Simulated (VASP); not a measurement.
Wanted: the native input for a VASP 6.6.1 run.

| Property | Result |
| --- | --- |
| Task | single point |
| Functional | PBE |
| Potentials or basis | VASP PAW PBE potentials, release 64 (Si) |
| Cutoff | 520 eV |
| k mesh | 12 × 12 × 6 |
| Occupations | gaussian, width 0.05 eV |
| Spin | no spin polarisation |
| Dipole correction | no |
| Further INCAR settings | ALGO = Normal; EDIFF = 1e-06; NBANDS = 16 |

The structure of Si lies in POSCAR:

```
Si
1.0
    4.0341116679      0.0000000000      0.0000000000
   -2.0170558339      3.4936431861      0.0000000000
    0.0000000000      0.0000000000      5.8002457560
Si
4
Direct
    0.3333333333      0.6666666667      0.0582185610
    0.6666666667      0.3333333333      0.5582185610
    0.3333333333      0.6666666667      0.4417814390
    0.6666666667      0.3333333333      0.9417814390
```

This isn't the form of Si at room conditions, which is diamond.

The cell isn't the ideal one: shift of Si1 along [0 0 1], its symmetry partners moved alike: -0.030 Å in the relaxed cell; c/a of the conventional cell at fixed volume 1.4378.

These files were run (other wordings do the same):

INCAR

```
ALGO     = Normal         # electronic algorithm
EDIFF    = 1E-6           # SCF threshold, eV
ENCUT    = 520            # plane-wave cutoff, eV
GGA      = PE             # functional
ISIF     = 2              # what is computed and relaxed
ISMEAR   = 0              # smearing method
LASPH    = True           # aspherical terms in the spheres
LCHARG   = False          # write CHGCAR
LREAL    = False          # projectors in reciprocal space
LWAVE    = False          # write WAVECAR
NBANDS   = 16             # bands
NELM     = 80             # most SCF steps
PREC     = Accurate       # precision mode
SIGMA    = 0.05           # smearing width, eV
```

KPOINTS

```
k-points
0
Gamma
  12 12 6
```

Potentials or basis: VASP PAW PBE potentials, release 64 (Si).

Run with:

```console
$ cat potpaw_PBE.64/Si/POTCAR > POTCAR
$ mpirun -np 1 vasp_std > vasp.out
```

It gave:

| Quantity | Value |
| --- | --- |
| Pressure | 1.6 GPa |
| Largest force | 1.094 eV/Å |
| Band gap on the k mesh | none (metal or under the smearing width) |

Caveat: forces of over 1 eV/Å show positions far from the minimum, so gaps and moduli don't describe the material at rest.

Run time: 33 s on 1 thread of AMD EPYC 9R45 96-Core Processor (Zen 5), with other jobs on the host, peak memory 0.2 GiB.
